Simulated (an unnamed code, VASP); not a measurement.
# CaF2 (Fluorite) in two plane-wave programs, part 2 of 2

Aim: how closely do two programs agree when they are given the same cell, functional and k mesh? The cell is taken from a series of VASP runs on this material, whose earlier steps may have relaxed, scaled or displaced it; both programs get it as it stands.

VASP 6.6.1 and the unnamed code.

So far: Set-up; VASP: zone-centre phonons, LDA.

### 2. VASP: zone-centre phonons, LDA (continued)

Level of this step: LDA; plane waves and PAW (Ca_sv, F) (VASP).

Numbers of over 12 decimals in the logs are rounded to 6 here.

Parts of OUTCAR (step 2):

```text
ion  position               nearest neighbor table
   1  0.000  0.000  0.000-   3 2.31   3 2.31   3 2.31   2 2.31   3 2.31   2 2.31   2 2.31   2 2.31

  LATTYP: Found a face centered cubic cell.
 ALAT       =     5.3377632074

 Subroutine GETGRP returns: Found 48 space group operations
 (whereof 48 operations were pure point group operations)

The static configuration has the point symmetry O_h .

 Found     20 irreducible k-points:

   k-points           NKPTS =     20   k-points in BZ     NKDIM =     20   number of bands    NBANDS=     18

   dimension x,y,z NGX =    28 NGY =   28 NGZ =   28
   dimension x,y,z NGXF=    56 NGYF=   56 NGZF=   56

   ENCUT  =  520.0 eV  38.22 Ry    6.18 a.u.   7.02  7.02  7.02*2*pi/ulx,y,z

   NELECT =      24.0000    total number of electrons

 k-points in reciprocal lattice and weights: Automatic mesh
   0.00000000  0.00000000  0.00000000       0.003
   0.14285714  0.00000000  0.00000000       0.023
   0.28571429  0.00000000  0.00000000       0.023
   0.42857143  0.00000000  0.00000000       0.023
   0.14285714  0.14285714  0.00000000       0.017
   0.28571429  0.14285714  0.00000000       0.070
   0.42857143  0.14285714  0.00000000       0.070
  -0.42857143  0.14285714  0.00000000       0.070
  -0.28571429  0.14285714  0.00000000       0.070
[...]
-0.42857143  0.42857143  0.14285714       0.070
  -0.28571429  0.42857143  0.14285714       0.070

 average (electrostatic) potential at core
       1 -44.9625       2 -76.5059       3 -76.5059

  Total       -0.0153666     -0.0153666     -0.0153666      0.0000000     -0.0000000      0.0000000
  in kB       -0.6475458     -0.6475458     -0.6475458      0.0000000     -0.0000000      0.0000000
  external PRESSURE =      -0.6475458 kB  Pullay stress =       0.0000000 kB

  energy-cutoff  :      520.00
  volume of cell :       38.02
      direct lattice vectors                 reciprocal lattice vectors
     0.000000000  2.668881604  2.668881604    -0.187344391  0.187344391  0.187344391
     2.668881604  0.000000000  2.668881604     0.187344391 -0.187344391  0.187344391
     2.668881604  2.668881604  0.000000000     0.187344391  0.187344391 -0.187344391

 POSITION                                       TOTAL-FORCE (eV/Angst)
 -----------------------------------------------------------------------------------
      0.00000      0.00000      0.00000         0.000000     -0.000000      0.000000
      1.33444      1.33444      1.33444         0.000000      0.000000     -0.000000
      4.00332      4.00332      4.00332        -0.000000     -0.000000      0.000000
 -----------------------------------------------------------------------------------
    total drift:                                0.000000      0.000000      0.000000

 MACROSCOPIC STATIC DIELECTRIC TENSOR (including local field effects in DFT)
 ------------------------------------------------------
           2.358619     0.000000     0.000000
          -0.000000     2.358619     0.000000
          -0.000000    -0.000000     2.358619
 ------------------------------------------------------

 PIEZOELECTRIC TENSOR (including local field effects)  for field in x, y, z        (C/m^2)
          XX          YY          ZZ          XY          YZ          ZX
  --------------------------------------------------------------------------------
  x     0.00000     0.00000     0.00000     0.00000     0.00000     0.00000
  y     0.00000     0.00000     0.00000     0.00000     0.00000     0.00000
  z     0.00000     0.00000     0.00000     0.00000     0.00000     0.00000

 BORN EFFECTIVE CHARGES (including local field effects) (in |e|, cummulative output)
 ---------------------------------------------------------------------------------
 ion    1
    1     2.37692     0.00000     0.00000
    2     0.00000     2.37692     0.00000
    3     0.00000     0.00000     2.37692
 ion    2
    1    -1.18846     0.00000     0.00000
    2     0.00000    -1.18846     0.00000
    3     0.00000     0.00000    -1.18846
 ion    3
    1    -1.18846     0.00000     0.00000
    2     0.00000    -1.18846     0.00000
    3     0.00000     0.00000    -1.18846

 Eigenvectors and eigenvalues of the dynamical matrix
 ----------------------------------------------------

   1 f  =   10.171562 THz    63.909806 2PiTHz  339.286772 cm-1    42.066180 meV
             X         Y         Z           dx          dy          dz
      0.000000  0.000000  0.000000     0.000000   -0.000000   -0.000000
      1.334441  1.334441  1.334441     0.015243   -0.011038   -0.706856
      4.003322  4.003322  4.003322    -0.015243    0.011038    0.706856

   2 f  =   10.171562 THz    63.909806 2PiTHz  339.286772 cm-1    42.066180 meV
             X         Y         Z           dx          dy          dz
      0.000000  0.000000  0.000000     0.000000    0.000000    0.000000
      1.334441  1.334441  1.334441     0.695405    0.127448    0.013006
      4.003322  4.003322  4.003322    -0.695405   -0.127448   -0.013006

   3 f  =   10.171562 THz    63.909806 2PiTHz  339.286772 cm-1    42.066180 meV
             X         Y         Z           dx          dy          dz
      0.000000  0.000000  0.000000    -0.000000   -0.000000   -0.000000
      1.334441  1.334441  1.334441     0.127199   -0.695439    0.013602
      4.003322  4.003322  4.003322    -0.127199    0.695439   -0.013602

   4 f  =    8.452379 THz    53.107863 2PiTHz  281.941012 cm-1    34.956215 meV
             X         Y         Z           dx          dy          dz
      0.000000  0.000000  0.000000     0.565115   -0.409817   -0.003509
      1.334441  1.334441  1.334441    -0.409865    0.297230    0.002545
      4.003322  4.003322  4.003322    -0.409865    0.297230    0.002545

   5 f  =    8.452379 THz    53.107863 2PiTHz  281.941012 cm-1    34.956215 meV
             X         Y         Z           dx          dy          dz
      0.000000  0.000000  0.000000    -0.008439   -0.005660   -0.698007
      1.334441  1.334441  1.334441     0.006121    0.004105    0.506248
      4.003322  4.003322  4.003322     0.006121    0.004105    0.506248

   6 f  =    8.452379 THz    53.107863 2PiTHz  281.941012 cm-1    34.956215 meV
             X         Y         Z           dx          dy          dz
      0.000000  0.000000  0.000000     0.409745    0.565098   -0.009536
      1.334441  1.334441  1.334441    -0.297178   -0.409852    0.006917
      4.003322  4.003322  4.003322    -0.297178   -0.409852    0.006917

   7 f/i=    0.005504 THz     0.034581 2PiTHz    0.183583 cm-1     0.022761 meV
             X         Y         Z           dx          dy          dz
      0.000000  0.000000  0.000000     0.008422   -0.181353    0.692620
      1.334441  1.334441  1.334441     0.005806   -0.125023    0.477487
      4.003322  4.003322  4.003322     0.005806   -0.125023    0.477487

   8 f/i=    0.005504 THz     0.034581 2PiTHz    0.183583 cm-1     0.022761 meV
             X         Y         Z           dx          dy          dz
      0.000000  0.000000  0.000000     0.707173   -0.106137   -0.036389
      1.334441  1.334441  1.334441     0.487520   -0.073170   -0.025087
      4.003322  4.003322  4.003322     0.487520   -0.073170   -0.025087

   9 f/i=    0.005504 THz     0.034581 2PiTHz    0.183583 cm-1     0.022761 meV
             X         Y         Z           dx          dy          dz
      0.000000  0.000000  0.000000     0.111886    0.684492    0.177864
      1.334441  1.334441  1.334441     0.077133    0.471883    0.122618
      4.003322  4.003322  4.003322     0.077133    0.471883    0.122618

 MACROSCOPIC STATIC DIELECTRIC TENSOR IONIC CONTRIBUTION
 ------------------------------------------------------
           4.713896     0.000000     0.000000
           0.000000     4.713896     0.000000
           0.000000     0.000000     4.713896
 ------------------------------------------------------

 ELASTIC MODULI CONTR FROM IONIC RELAXATION (kBar)
 Direction    XX          YY          ZZ          XY          YZ          ZX
 --------------------------------------------------------------------------------
 XX          -0.0000     -0.0000     -0.0000      0.0000      0.0000      0.0000
 YY          -0.0000     -0.0000     -0.0000      0.0000      0.0000      0.0000
 ZZ          -0.0000     -0.0000     -0.0000      0.0000      0.0000      0.0000
 XY           0.0000      0.0000      0.0000   -134.2085     -0.0000     -0.0000
 YZ           0.0000      0.0000      0.0000      0.0000   -134.2085     -0.0000
 ZX           0.0000      0.0000      0.0000     -0.0000     -0.0000   -134.2085
 --------------------------------------------------------------------------------

 PIEZOELECTRIC TENSOR IONIC CONTR  for field in x, y, z        (C/m^2)
          XX          YY          ZZ          XY          YZ          ZX
  --------------------------------------------------------------------------------
  x    -0.00000    -0.00000     0.00000     0.00000    -0.00000     0.00000
  y     0.00000     0.00000     0.00000    -0.00000    -0.00000    -0.00000
  z    -0.00000     0.00000     0.00000     0.00000    -0.00000    -0.00000
```

Energies printed during the response cycles are not total energies of the cell.

### 3. The unnamed code: zone-centre phonons, LDA

The unnamed code runs on its default PAW (the set named soft_2) files.

The same cell, functional (in two slightly different forms) and mesh now go to the unnamed code, which takes its cutoff from its data sets.

Input file input.yaml:

```yaml
crystal:
  lattice:
    - [0.0, 2.6688816037, 2.6688816037]
    - [2.6688816037, 0.0, 2.6688816037]
    - [2.6688816037, 2.6688816037, 0.0]
  atoms:
    - { symbol: Ca, position: [0.0, 0.0, 0.0] }
    - { symbol: F, position: [0.25, 0.25, 0.25] }
    - { symbol: F, position: [0.75, 0.75, 0.75] }
hamiltonian:
  xc: lda
  pseudopotentials: { kind: paw }
kpoints:
  mp_grid: { grid: [7, 7, 7] }
scf:
  occupations: { method: fixed }
phonons:
  method: dfpt
  qpoints: [[0, 0, 0]]
  dielectric: true
  rigid_motions: translations
```

Started as:

```
> dft run input.yaml --threads 4 --pin off --max-ram 9216MiB --backend cpu --events-out ev --progress --plain --runs-dir out
```

What it wrote:

```text
Engine: dft, aarch64-unknown-linux-gnu
Pseudopotentials: kind: paw
Pseudopotential: Ca, paw, valence charge 10, recommended cutoff 420 eV (normal), Ca.paw
Pseudopotential: F, paw, valence charge 7, recommended cutoff 420 eV (normal), F.paw
Functional definition: SPW92
  exchange = slater_x
  correlation = pw_c
Crystal: 3 atoms, lattice volume = 38.021 Å³
Basis set: ecut = 420 eV, 725 PW (Γ), exchange–correlation on 54×54×54 points (8 copies of the dense FFT grid, shifted against one another)
Bands: 16, of which v1, the nominal top of the filled ones, is band 12 counted from 1 (11 counted from 0)
Symmetry: 48 space group operations
k-points: 64 of 343 (irreducible under 4 space group operations, time reversal used)
Non-local potential: Ca, projectors of the file, l = 0: 3, l = 1: 2, l = 2: 2
Non-local potential: F, projectors of the file, l = 0: 2, l = 1: 2, l = 2: 1
PAW form: soft (Blöchl's): semilocal exchange-correlation on the pseudo side does not see the compensation charge
PAW frozen core: Ca, regenerated for the run's functional, and the local potential with it (the file was generated under x = pbe(κ = 0.804, μ = 0.219515), c = pbe(β = 0.066725))
PAW frozen core: F, regenerated for the run's functional, and the local potential with it (the file was generated under x = pbe(κ = 0.804, μ = 0.219515), c = pbe(β = 0.066725))
PAW one-centre angular grid: Ca, 110 points (default); XC on 64 Gauss nodes
PAW one-centre angular grid: F, 110 points (default); XC on 64 Gauss nodes
Initial density: superposition of atomic densities (neutral atoms: chi_scale 0, normalization atom), corrected by the library's trained network
Initial wavefunctions: pseudopotential atomic-orbital guess
Functional: x = slater, c = lda
SCF iter   1: F=—  HF=-3366.688152 eV  |F-HF|=—  |Δ(HF+E_count)|=         —  Δρ=1.96e-2  dr2=1.03e-1  ethr=1.77e-3  ⟨swp⟩=4.2  Hψ=5166  notcnv=0  defer=77
preconditioner: auto → none  [insulator: Δε(μ)=7.101 eV  Ē_g=18.347 eV  n_scr=14 (ndim 8)  ℏωp=28.2 eV  f_vac=0.104  ε∞_Penn≈3.4]
SCF iter   2: F=—  HF=-3366.661617 eV  |F-HF|=—  |Δ(HF+E_count)|=   2.65e-2  Δρ=1.02e-2  dr2=1.85e-2  ethr=4.30e-4  ⟨swp⟩=2.0  Hψ=2318  notcnv=0  defer=119
SCF iter   3: F=—  HF=-3366.655628 eV  |F-HF|=—  |Δ(HF+E_count)|=   5.99e-3  Δρ=2.03e-3  dr2=7.97e-4  ethr=7.72e-5  ⟨swp⟩=2.0  Hψ=1619  notcnv=0  defer=119
SCF iter   4: F=—  HF=-3366.655387 eV  |F-HF|=—  |Δ(HF+E_count)|=   2.41e-4  Δρ=4.84e-4  dr2=2.44e-5  ethr=3.32e-6  ⟨swp⟩=2.4  Hψ=1627  notcnv=0  defer=123
SCF iter   5: F=—  HF=-3366.655377 eV  |F-HF|=—  |Δ(HF+E_count)|=   9.50e-6  Δρ=3.14e-5  dr2=1.31e-7  ethr=1.02e-7  ⟨swp⟩=2.7  Hψ=1747  notcnv=0  defer=37
SCF iter   6: F=—  HF=-3366.655379 eV  |F-HF|=—  |Δ(HF+E_count)|=   2.16e-6  Δρ=2.50e-6  dr2=1.77e-9  ethr=5.46e-10  ⟨swp⟩=2.1  Hψ=1771  notcnv=0
SCF iter   7: F=-3366.655379 eV  HF=-3366.655379 eV  |F-HF|=3.14e-11  |Δ(HF+E_count)|=  2.72e-10  Δρ=3.41e-7  dr2=3.46e-11  ethr=1.00e-12  ⟨swp⟩=7.6  Hψ=6330  notcnv=0
SCF 1 converged in 7 iterations: F = -3366.655379 eV  dr2 = 3.46e-11
  greatest PAW one-centre occupation: 0.996 electrons in one spin orbital (limit 2), on the Ca atom at site 0 (counted from 0), in its partial waves of l = 0
NSCF: frozen V_eff on 6 k-points
DFPT response loops at Γ: preconditioner auto → none (the input reference at scf.mixing.eps_inf says where Resta's filter doesn't serve); β = 0.50; Broyden in place of MSR1
SCF converged after 7 iterations
Free energy (F): -3366.655379 eV
Harris-Foulkes:  -3366.655379 eV  (|F-HF|=3.14e-11)
Internal energy: -3366.655379 eV  (E = F + TS)
E sigma→0 (E₀):  -3366.655379 eV
Fermi energy:    3.549975 eV
--- Per-component energies (eV) ---
  E_band       = -175.644605
  E_kinetic    = 691.563425
  E_local      = -1730.997765  (includes V_loc(G=0)·N_el)
  E_nonlocal   = 218.395745
  E_hartree    = 610.297877
  E_xc         = -293.423093
  E_vxc        = -374.855549  (∫ρ·V_xc dr)
  E_paw        = -1191.597669  (= ΣΔE_a)
  E_vpaw       = -200.350128  (= ΣTr[D̂ρ^β])
  E_aug_tail   = 0.004064  (compensation charges beyond the density's cutoff)
  E_ewald      = -1671.407632
  E_core_change = 0.509669  (= ΣΔE_core)
  E_smearing   = -0.000000  (= −TS)
  E_closure    = 0.000000  (closes the sum)
  Σ components = -3366.655379   (vs F -3366.655379, Δ=0.00e0)
--- Band table (eV; the first three rows and the last of 64) ---
  k-point 0: bands = [... 8 lower, 1.1944, 3.3147, 3.3147, 3.3147, 10.9248, 12.8844, 12.8844, 15.3336]
  k-point 1: bands = [... 8 lower, 1.3930, 3.0562, 3.2100, 3.2100, 11.4572, 12.9368, 12.9368, 15.1203]
  k-point 2: bands = [... 8 lower, 1.8261, 2.5690, 2.9638, 2.9638, 12.5316, 13.0493, 13.0493, 14.8268]
  k-point 63: bands = [... 8 lower, 2.2432, 2.3450, 2.7939, 3.3678, 12.2418, 13.2850, 13.8541, 14.2117]
--- Phonons (Γ-DFPT): 2 representative perturbations + reference, on 64 of 343 k-points (Σ response iterations 6) ---
  k mesh reduced under 4 symmetry operations, with k and −k counted as one. Each operation leaves every solved perturbation unchanged. A smaller set is not considered because the run solves the response to a homogeneous field
  ASR residual: 2.191e-4 → 0.000e0 eV/Å²; symmetrization residual: 2.564e-6 eV/Å²
  ASR residual per site (eV/Å²): 9.88e-5 2.19e-4 2.19e-4
  Γ frequencies (cm⁻¹): 0.00 0.00 0.00 272.79 272.79 272.79 335.28 335.28 335.28
  ε∞ (high-frequency dielectric tensor):
        2.364988    -0.000000     0.000000
        0.000000     2.364988     0.000000
       -0.000000     0.000000     2.364988
  ε⁰ (static dielectric tensor: ions relaxed, cell fixed):
        7.411303     0.000000    -0.000000
        0.000000     7.411303    -0.000000
       -0.000000    -0.000000     7.411303
  ε⁰ − ε∞ (ionic part):
        5.046315     0.000000    -0.000000
        0.000000     5.046315    -0.000000
       -0.000000    -0.000000     5.046315
  softest optical mode at Γ: 272.79 cm⁻¹; the repairs (sum rule, projections) moved no ω² at Γ by more than (1.86 cm⁻¹)²
  Born effective charges Z* (e; rows j = field, columns β = displacement):
    site 0:
         2.37896   -0.00000    0.00000
         0.00000    2.37896   -0.00000
         0.00000    0.00000    2.37896
    site 1:
        -1.18948    0.00000   -0.00000
         0.00000   -1.18948    0.00000
         0.00000   -0.00000   -1.18948
    site 2:
        -1.18948    0.00000   -0.00000
         0.00000   -1.18948    0.00000
         0.00000   -0.00000   -1.18948
  Z* charge neutrality: 1.116e-5 e pre-enforcement
  k-mesh period / interband length: 26.4 Å / 0.87 Å = 30.40 at k = (0.0000, 0.0000, 0.0000), direct gap 7.610 eV — 14 or more, which is no proof of convergence
  optical modes at Γ without the LO–TO term, one row a degenerate level:
      ω (cm⁻¹)  modes    IR ((D/Å)²/amu)
        272.79      3            20.0823
        335.28      3             0.0000
  optical modes at Γ + LO–TO along q̂ = [1.0000, 0.0000, 0.0000]:
      ω (cm⁻¹)  modes    IR ((D/Å)²/amu)
        272.79      2            13.3882
        335.28      3             0.0000
        482.91      1             6.6941
  optical modes at Γ + LO–TO along q̂ = [0.0000, 1.0000, 0.0000]:
      ω (cm⁻¹)  modes    IR ((D/Å)²/amu)
        272.79      2            13.3882
        335.28      3             0.0000
        482.91      1             6.6941
  optical modes at Γ + LO–TO along q̂ = [0.0000, 0.0000, 1.0000]:
      ω (cm⁻¹)  modes    IR ((D/Å)²/amu)
        272.79      2            13.3882
        335.28      3             0.0000
        482.91      1             6.6941
--- Phonons (arbitrary-q DFPT): 1 explicit q-point ---
  q = [0, 0, 0] (of the zone-centre solve; hermiticity 8.35e-7, symmetrization 6.27e-8): -0.00 0.00 0.00 272.79 272.79 272.79 335.28 335.28 335.28
  sum rule: each row above includes the acoustic sum rule's correction from the zone centre's row sums; it moved no ω² by more than (1.77 cm⁻¹)²
```

The job ended after 5.7 s (4 threads of Arm Neoverse V1, shared host; peak memory 0.43 GiB).

### 4. Differences

Known differences besides the potentials themselves: the two LDA forms differ slightly; the cutoff is 420 eV in the unnamed code and 520 eV in VASP; VASP's log shows a relativistic correction to its local exchange, the unnamed code's none. Total energies have different zeros and are not compared.

The two programs side by side:

```csv
quantity,unnamed code,VASP,difference
ε∞ xx,2.37,2.36,+0.27 %
ε∞ yy,2.37,2.36,+0.27 %
ε∞ zz,2.37,2.36,+0.27 %
Born charge of Ca1 (mean of the diagonal) (e),2.38,2.38,0.00
Born charge of F2 (mean of the diagonal) (e),-1.19,-1.19,0.00
optical mode 1 to 3 (cm⁻¹),272.8,281.9,-3.25 %
optical mode 4 to 6 (cm⁻¹),335.3,339.3,-1.18 %
```

Modes are paired by rising frequency and degeneracy, not by their patterns, so a pair may still set unlike modes beside each other.

### 5. Outcome

| Item | Value |
| --- | --- |
| r.m.s. difference of the optical zone-centre modes, each program's sorted by frequency (zone-centre phonons, LDA) | 7.1 cm⁻¹ |
| difference in optical mode 1 to 3 (zone-centre phonons, LDA) | -3.2 % |

The r.m.s. difference of the optical zone-centre modes, each program's sorted by frequency is 7.1 cm⁻¹ (zone-centre phonons, LDA). Among the rows given in per cent, the largest difference of the zone-centre phonons, LDA pair is in optical mode 1 to 3, -3.2 %. Such differences can come from data sets, numerical settings and the points named under the comparisons, not from the functional's error against experiment.

[Lines on the potential files, build, host, timing and source positions are cut from VASP's logs without a mark.]

[Logs are printed without paths, hosts, clocks, repeated set-up lines and the standing remarks that a program may print on its own settings, such as how far it seeks lower states.]

[Hosts, paths, dates, database ids (printed as entryN), source tags and the programs' standing remarks are cut or masked in the printed files.]
